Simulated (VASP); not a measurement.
# YTl (Pm-3m) in VASP: notebook

The runs below take YTl through single point, relaxation of cell and atoms, with LDA, PBEsol+D3(BJ), BLYP+D3(BJ).

Program: VASP 6.6.1. These are calculated values, not measurements. Logs are shortened: lines on timing, memory, paths and dates and some standing lists are left out, and cuts for length are marked.

### 1 The cell of the first run

It takes space group Pm-3m (No. 221, cubic). Conventional cell: a = 3.704 Å, b = 3.704 Å, c = 3.704 Å, α = 90.00°, β = 90.00°, γ = 90.00°. Y (site symmetry m-3m) has 8 Tl at 3.21 Å and 6 Y at 3.70 Å within 4.2 Å. Within 4.2 Å of Tl (site symmetry m-3m) lie 8 Y at 3.21 Å and 6 Tl at 3.70 Å.

### 2 Single point, LDA

Contents of INCAR:

```
SYSTEM = YTl
  PREC = Accurate
  ENCUT = 500
  EDIFF = 1E-6
  ISMEAR = 1
  SIGMA = 0.15
  LREAL = .False.
  LASPH = .True.
  NELM = 120
  ALGO = Normal
  ISIF = 2
  LWAVE = .False.
  LCHARG = .False.
  GGA = CA
  NBANDS = 19
  GGA_COMPAT = .False.
```

Contents of KPOINTS:

```
Automatic mesh
0
Gamma
  5 5 5
  0 0 0
```

Contents of POSCAR:

```
YTl
1.0
    3.7038449552      0.0000000000      0.0000000000
    0.0000000000      3.7038449552      0.0000000000
    0.0000000000      0.0000000000      3.7038449552
Y Tl
1 1
Direct
    0.5000000000      0.5000000000      0.5000000000
    0.0000000000      0.0000000000      0.0000000000
```

Potentials or basis: VASP PAW LDA potentials, release 64 (Y_sv, Tl_d).

Launch:

```console
$ cat potpaw_LDA.64/Y_sv/POTCAR potpaw_LDA.64/Tl_d/POTCAR > POTCAR
$ mpirun -np 1 vasp_std > vasp.out
```

OUTCAR:

```text
SYSTEM = YTl
   PREC = Accurate
   ENCUT = 500
   EDIFF = 1E-6
   ISMEAR = 1
   LREAL = .False.
   LASPH = .True.
   NELM = 120
   ISIF = 2
   GGA = CA

 ion  position               nearest neighbor table
   1  0.500  0.500  0.500-   2 3.21   2 3.21   2 3.21   2 3.21   2 3.21   2 3.21   2 3.21   2 3.21

   2  0.000  0.000  0.000-   1 3.21   1 3.21   1 3.21   1 3.21   1 3.21   1 3.21   1 3.21   1 3.21

  LATTYP: Found a simple cubic cell.
 ALAT       =     3.7038449552

  Lattice vectors:

 A1 = (   3.7038449552,   0.0000000000,   0.0000000000)
 A2 = (   0.0000000000,   3.7038449552,   0.0000000000)
 A3 = (   0.0000000000,   0.0000000000,   3.7038449552)

Analysis of symmetry for initial positions (statically):
=====================================================================
 Subroutine PRICEL returns:
 Original cell was already a primitive cell.

 Routine SETGRP: Setting up the symmetry group for a
 simple cubic supercell.

 Subroutine GETGRP returns: Found 48 space group operations
 (whereof 48 operations were pure point group operations)
 out of a pool of 48 trial point group operations.

The static configuration has the point symmetry O_h .

Analysis of symmetry for dynamics (positions and initial velocities):
=====================================================================
 Subroutine PRICEL returns:
 Original cell was already a primitive cell.

 Routine SETGRP: Setting up the symmetry group for a
 simple cubic supercell.

 Subroutine GETGRP returns: Found 48 space group operations
 (whereof 48 operations were pure point group operations)
 out of a pool of 48 trial point group operations.

The dynamic configuration has the point symmetry O_h .

 Subroutine INISYM returns: Found 48 space group operations
 (whereof 48 operations are pure point group operations),
 and found     1 'primitive' translations

----------------------------------------------------------------------------------------

                                     Primitive cell

  volume of cell :      50.8111

  direct lattice vectors                    reciprocal lattice vectors
     3.703844955  0.000000000  0.000000000     0.269989703  0.000000000  0.000000000
     0.000000000  3.703844955  0.000000000     0.000000000  0.269989703  0.000000000
     0.000000000  0.000000000  3.703844955     0.000000000  0.000000000  0.269989703

  length of vectors
     3.703844955  3.703844955  3.703844955     0.269989703  0.269989703  0.269989703

  position of ions in fractional coordinates (direct lattice)
     0.500000000  0.500000000  0.500000000
     0.000000000  0.000000000  0.000000000

  ion indices of the primitive-cell ions
   primitive index   ion index
                 1           1
                 2           2

----------------------------------------------------------------------------------------

 KPOINTS: Automatic mesh

Automatic generation of k-mesh.
 Grid dimensions read from file:
 generate k-points for:    5    5    5

 Generating k-lattice:

  Cartesian coordinates                     Fractional coordinates (reciprocal lattice)
     0.053997941  0.000000000  0.000000000     0.200000000  0.000000000  0.000000000
     0.000000000  0.053997941  0.000000000     0.000000000  0.200000000  0.000000000
     0.000000000  0.000000000  0.053997941     0.000000000  0.000000000  0.200000000

  Length of vectors
     0.053997941  0.053997941  0.053997941

  Shift w.r.t. Gamma in fractional coordinates (k-lattice)
     0.000000000  0.000000000  0.000000000

 Subroutine IBZKPT returns following result:
 ===========================================

 Found     10 irreducible k-points:

 Following reciprocal coordinates:
            Coordinates               Weight
  0.000000  0.000000  0.000000      1.000000
  0.200000  0.000000  0.000000      6.000000
  0.400000  0.000000  0.000000      6.000000
  0.200000  0.200000  0.000000     12.000000
  0.400000  0.200000  0.000000     24.000000
  0.400000  0.400000  0.000000     12.000000
  0.200000  0.200000  0.200000      8.000000
  0.400000  0.200000  0.200000     24.000000
  0.400000  0.400000  0.200000     24.000000
  0.400000  0.400000  0.400000      8.000000
   k-points           NKPTS =     10   k-points in BZ     NKDIM =     10   number of bands    NBANDS=     19
   number of dos      NEDOS =    301   number of ions     NIONS =      2
   total plane-waves  NPLWV =  21952
   dimension x,y,z NGX =    28 NGY =   28 NGZ =   28
   dimension x,y,z NGXF=    56 NGYF=   56 NGZF=   56
   ions per type =               1   1
   NGX,Y,Z   is equivalent  to a cutoff of  12.57, 12.57, 12.57 a.u.
   NGXF,Y,Z  is equivalent  to a cutoff of  25.14, 25.14, 25.14 a.u.
 SYSTEM =  YTl
   PREC   = accura    normal or accurate (medium, high low for compatibility)
   ISTART =      0    job   : 0-new  1-cont  2-samecut
   ICHARG =      2    charge: 1-file 2-atom 10-const
   ISPIN  =      1    spin polarized calculation?
   LNONCOLLINEAR =      F non collinear calculations
   LSORBIT =      F    spin-orbit coupling
   LASPH  =      T    aspherical Exc in radial PAW
   ENCUT  =  500.0 eV  36.75 Ry    6.06 a.u.   6.75  6.75  6.75*2*pi/ulx,y,z
   NELM   =    120;   NELMIN=  2; NELMDL= -5     # of ELM steps
   EDIFF  = 0.1E-05   stopping-criterion for ELM
   LREAL  =      F    real-space projection
   EDIFFG = 0.1E-04   stopping-criterion for IOM
   NSW    =      0    number of steps for IOM
   IBRION =     -1    ionic relax: 0-MD 1-quasi-New 2-CG
   NFREE  =      0    steps in history (QN), initial steepest desc. (CG)
   ISIF   =      2    stress and relaxation
   ISYM   =      2    0-nonsym 1-usesym 2-fastsym
   POTIM  = 0.5000    time-step for ionic-motion
   TEBEG  =    0.0;   TEEND  =   0.0 temperature during run
   PSTRESS=    0.0 pullay stress
   NELECT =      24.0000    total number of electrons
   NUPDOWN=      -1.0000    fix difference up-down
   EMIN   =  10.00;   EMAX   =-10.00  energy-range for DOS
   EFERMI =   0.00;   METHOD = LEGACY
   ISMEAR =     1;   SIGMA  =   0.15  broadening in eV -4-tet -1-fermi 0-gaus
   EFERMI_NEDOS =   21; number of points for ismear=-14 and -15
   IALGO  =     38    algorithm
   IMIX   =      4    mixing-type and parameters
     AMIX     =   0.40;   BMIX     =  1.00
     AMIX_MAG =   1.60;   BMIX_MAG =  1.00
  volume/ion in A,a.u.               =      25.41       171.45
  Fermi-wavevector in a.u.,A,eV,Ry     =   1.274948  2.409302 22.116164  1.625492
  Thomas-Fermi vector in A             =   2.407688
   LORBIT       =      0    0 simple, 1 ext, 2 COOP (PROOUT), +10 PAW based schemes
   GGA     = CA    functional components
   LHFCALC =     F    Hartree Fock is set to
   AEXX    =    0.0000 exact exchange contribution
   IVDW    =     0    specifies the selected vdW correction
   LEPSILON=     F    determine dielectric tensor
   LRPA    =     F    only Hartree local field effects (RPA)
 non-spin polarized calculation
 Methfessel and Paxton  Order N= 1 SIGMA  =   0.15
  energy-cutoff  :      500.00
  volume of cell :       50.81
 maximum number of plane-waves:      1309
 NGX is ok and might be reduce to    28
   NGX = 13   NGY = 13   NGZ = 13

 number of electron      24.0000007 magnetization

 Free energy of the ion-electron system (eV)
  ---------------------------------------------------
  ext. energy  EPLUGINS =         0.00000000
  ---------------------------------------------------
  free energy    TOTEN  =       -10.90858178 eV

  energy without entropy =      -10.90101974  energy(sigma->0) =      -10.90606110

 E-fermi :   6.0404     XC(G=0): -10.9144

 val. band max:        5.9792712689   @ k =   0.4000   0.2000   0.0000
 cond. band min:       6.0502301544   @ k =   0.0000   0.0000   0.0000
 fundamental gap:      0.0709588856
 Fermi energy:         6.0404209792

 k-point     1 :       0.0000    0.0000    0.0000
  band No.  band energies     occupation
      1     -36.5488      2.00000
      2     -16.5864      2.00000
      3     -16.5864      2.00000
      4     -16.5864      2.00000
      5      -5.4919      2.00000
      6      -5.4919      2.00000
[... 11 lines left out ...]
     18       9.8086      0.00000
     19      12.2127      0.00000

 k-point     2 :       0.2000    0.0000    0.0000
  band No.  band energies     occupation
      1     -36.5432      2.00000
      2     -16.6804      2.00000
      3     -16.5806      2.00000
      4     -16.5806      2.00000
      5      -5.4743      2.00000
      6      -5.3825      2.00000
[... 11 lines left out ...]
     18      11.8544      0.00000
     19      14.1017      0.00000

 k-point     3 :       0.4000    0.0000    0.0000
  band No.  band energies     occupation
      1     -36.5342      2.00000
      2     -16.8280      2.00000
      3     -16.5713      2.00000
      4     -16.5713      2.00000
      5      -5.4456      2.00000
      6      -5.2664      2.00000
[... 11 lines left out ...]
     18      14.2481      0.00000
     19      14.4339      0.00000

 k-point     4 :       0.2000    0.2000    0.0000
  band No.  band energies     occupation
      1     -36.5378      2.00000
      2     -16.6784      2.00000
      3     -16.6621      2.00000
      4     -16.5734      2.00000
      5      -5.4202      2.00000
      6      -5.3152      2.00000
[... 11 lines left out ...]
     18      12.8034      0.00000
     19      15.2357      0.00000

 k-point     5 :       0.4000    0.2000    0.0000
  band No.  band energies     occupation
      1     -36.5290      2.00000
      2     -16.8115      2.00000
      3     -16.6537      2.00000
      4     -16.5617      2.00000
      5      -5.3892      2.00000
      6      -5.3440      2.00000
[... 11 lines left out ...]
     18      13.8371      0.00000
     19      14.1529      0.00000

 k-point     6 :       0.4000    0.4000    0.0000
  band No.  band energies     occupation
      1     -36.5205      2.00000
      2     -16.7872      2.00000
      3     -16.7812      2.00000
      4     -16.5462      2.00000
      5      -5.4589      2.00000
      6      -5.3510      2.00000
[... 11 lines left out ...]
     18      12.3541      0.00000
     19      12.8269      0.00000

 k-point     7 :       0.2000    0.2000    0.2000
  band No.  band energies     occupation
      1     -36.5324      2.00000
      2     -16.6704      2.00000
      3     -16.6557      2.00000
      4     -16.6557      2.00000
      5      -5.3075      2.00000
      6      -5.3075      2.00000
[... 11 lines left out ...]
     18      11.7900      0.00000
     19      15.8261      0.00000

 k-point     8 :       0.4000    0.2000    0.2000
  band No.  band energies     occupation
      1     -36.5237      2.00000
      2     -16.7980      2.00000
      3     -16.6453      2.00000
      4     -16.6444      2.00000
      5      -5.3750      2.00000
      6      -5.3043      2.00000
[... 11 lines left out ...]
     18      13.6484      0.00000
     19      13.7940      0.00000

 k-point     9 :       0.4000    0.4000    0.2000
  band No.  band energies     occupation
      1     -36.5153      2.00000
      2     -16.7779      2.00000
      3     -16.7743      2.00000
      4     -16.6303      2.00000
      5      -5.4304      2.00000
      6      -5.3369      2.00000
[... 11 lines left out ...]
     18      12.5943      0.00000
     19      13.9509      0.00000

 k-point    10 :       0.4000    0.4000    0.4000
  band No.  band energies     occupation
      1     -36.5068      2.00000
      2     -16.7631      2.00000
      3     -16.7631      2.00000
      4     -16.7627      2.00000
      5      -5.3910      2.00000
      6      -5.3531      2.00000
[... 11 lines left out ...]
     18      12.3263      0.00000
     19      13.7373      0.00000

------------------------ aborting loop because EDIFF is reached ----------------------------------------

  FORCE on cell =-STRESS in cart. coord.  units (eV):
  Direction    XX          YY          ZZ          XY          YZ          ZX
  --------------------------------------------------------------------------------------
  -------------------------------------------------------------------------------------
  Total        0.0251534      0.0251534      0.0251534     -0.0000000     -0.0000000      0.0000000
  in kB        0.7931381      0.7931381      0.7931381     -0.0000000     -0.0000000      0.0000000
  external PRESSURE =       0.7931381 kB  Pullay stress =       0.0000000 kB

 VOLUME and BASIS-vectors are now :
 -----------------------------------------------------------------------------
  energy-cutoff  :      500.00
  volume of cell :       50.81
      direct lattice vectors                 reciprocal lattice vectors
     3.703844955  0.000000000  0.000000000     0.269989703  0.000000000  0.000000000
     0.000000000  3.703844955  0.000000000     0.000000000  0.269989703  0.000000000
     0.000000000  0.000000000  3.703844955     0.000000000  0.000000000  0.269989703

 POSITION                                       TOTAL-FORCE (eV/Angst)
 -----------------------------------------------------------------------------------
      1.85192      1.85192      1.85192         0.000000      0.000000      0.000000
      0.00000      0.00000      0.00000         0.000000      0.000000      0.000000
 -----------------------------------------------------------------------------------
    total drift:                               -0.000000      0.000000      0.000000

  FREE ENERGIE OF THE ION-ELECTRON SYSTEM (eV)
  ---------------------------------------------------
  free  energy   TOTEN  =       -10.9085817777 eV

  energy  without entropy=      -10.9010197425  energy(sigma->0) =      -10.90606110
```

Run time: 6.8 s. Hardware: 1 thread of Intel Xeon Platinum 8375C at 2.90GHz (Ice Lake), shared host; peak memory 0.15 GiB.

What came out:

```
Free energy            : -10.9086 eV
Pressure               : 0.1 GPa
Band gap on the k mesh : zero (band 12 reaches 6.13 eV, above the bottom of band 13 at 5.28 eV)
```

Caveat: spin-orbit coupling is left out, which moves the levels of the heavy elements.

### 3 Single point, PBEsol+D3(BJ)

This run uses another cell than the first one, of 25.18 Å³/atom, 0.991 times its volume.

Edit INCAR of step 2 so:

```diff
@@ -12,4 +12,7 @@
   LWAVE = .False.
-  LCHARG = .False.
-  GGA = CA
+  LCHARG = .True.
+  GGA = PS
+  IVDW = 12
+  LELF = .True.
+  LVHAR = .True.
   NBANDS = 19
```

KPOINTS is that of step 2.

Contents of POSCAR:

```
YTl
1.0
    3.6927612509      0.0000000000      0.0000000000
    0.0000000000      3.6927612509      0.0000000000
    0.0000000000      0.0000000000      3.6927612509
Y Tl
1 1
Direct
    0.5000000000      0.5000000000      0.5000000000
    0.0000000000      0.0000000000      0.0000000000
```

Potentials or basis: VASP PAW PBE potentials, release 64 (Y_sv, Tl_d).

Launch:

```console
$ cat potpaw_PBE.64/Y_sv/POTCAR potpaw_PBE.64/Tl_d/POTCAR > POTCAR
$ mpirun -np 1 vasp_std > vasp.out
```

It took 9.3 s on 1 thread of Intel Xeon Platinum 8375C at 2.90GHz (Ice Lake), shared host; peak memory 0.17 GiB.

It converged, with:

- Free energy: -11.3000 eV
- Pressure: -0.1 GPa
- Band gap on the k mesh: zero (band 12 reaches 6.27 eV, above the bottom of band 13 at 5.42 eV)
- Dispersion energy per atom: -0.466 eV

Levels at points of the mesh, in eV from the Fermi level:
```tsv
k point	band 9	band 10	band 11	band 12	band 13	band 14	band 15	band 16
(0.00, 0.00, 0.00)	-11.24	-9.06	0.01	0.01	3.45	3.45	3.45	3.85
```

Caveat: the PAW data sets were made with another functional, which shifts forces and pressure a little; spin-orbit coupling is left out, which moves the levels of the heavy elements; pairwise dispersion overbinds metals, which lowers pressure and volume.

[end of part 1 of 3]
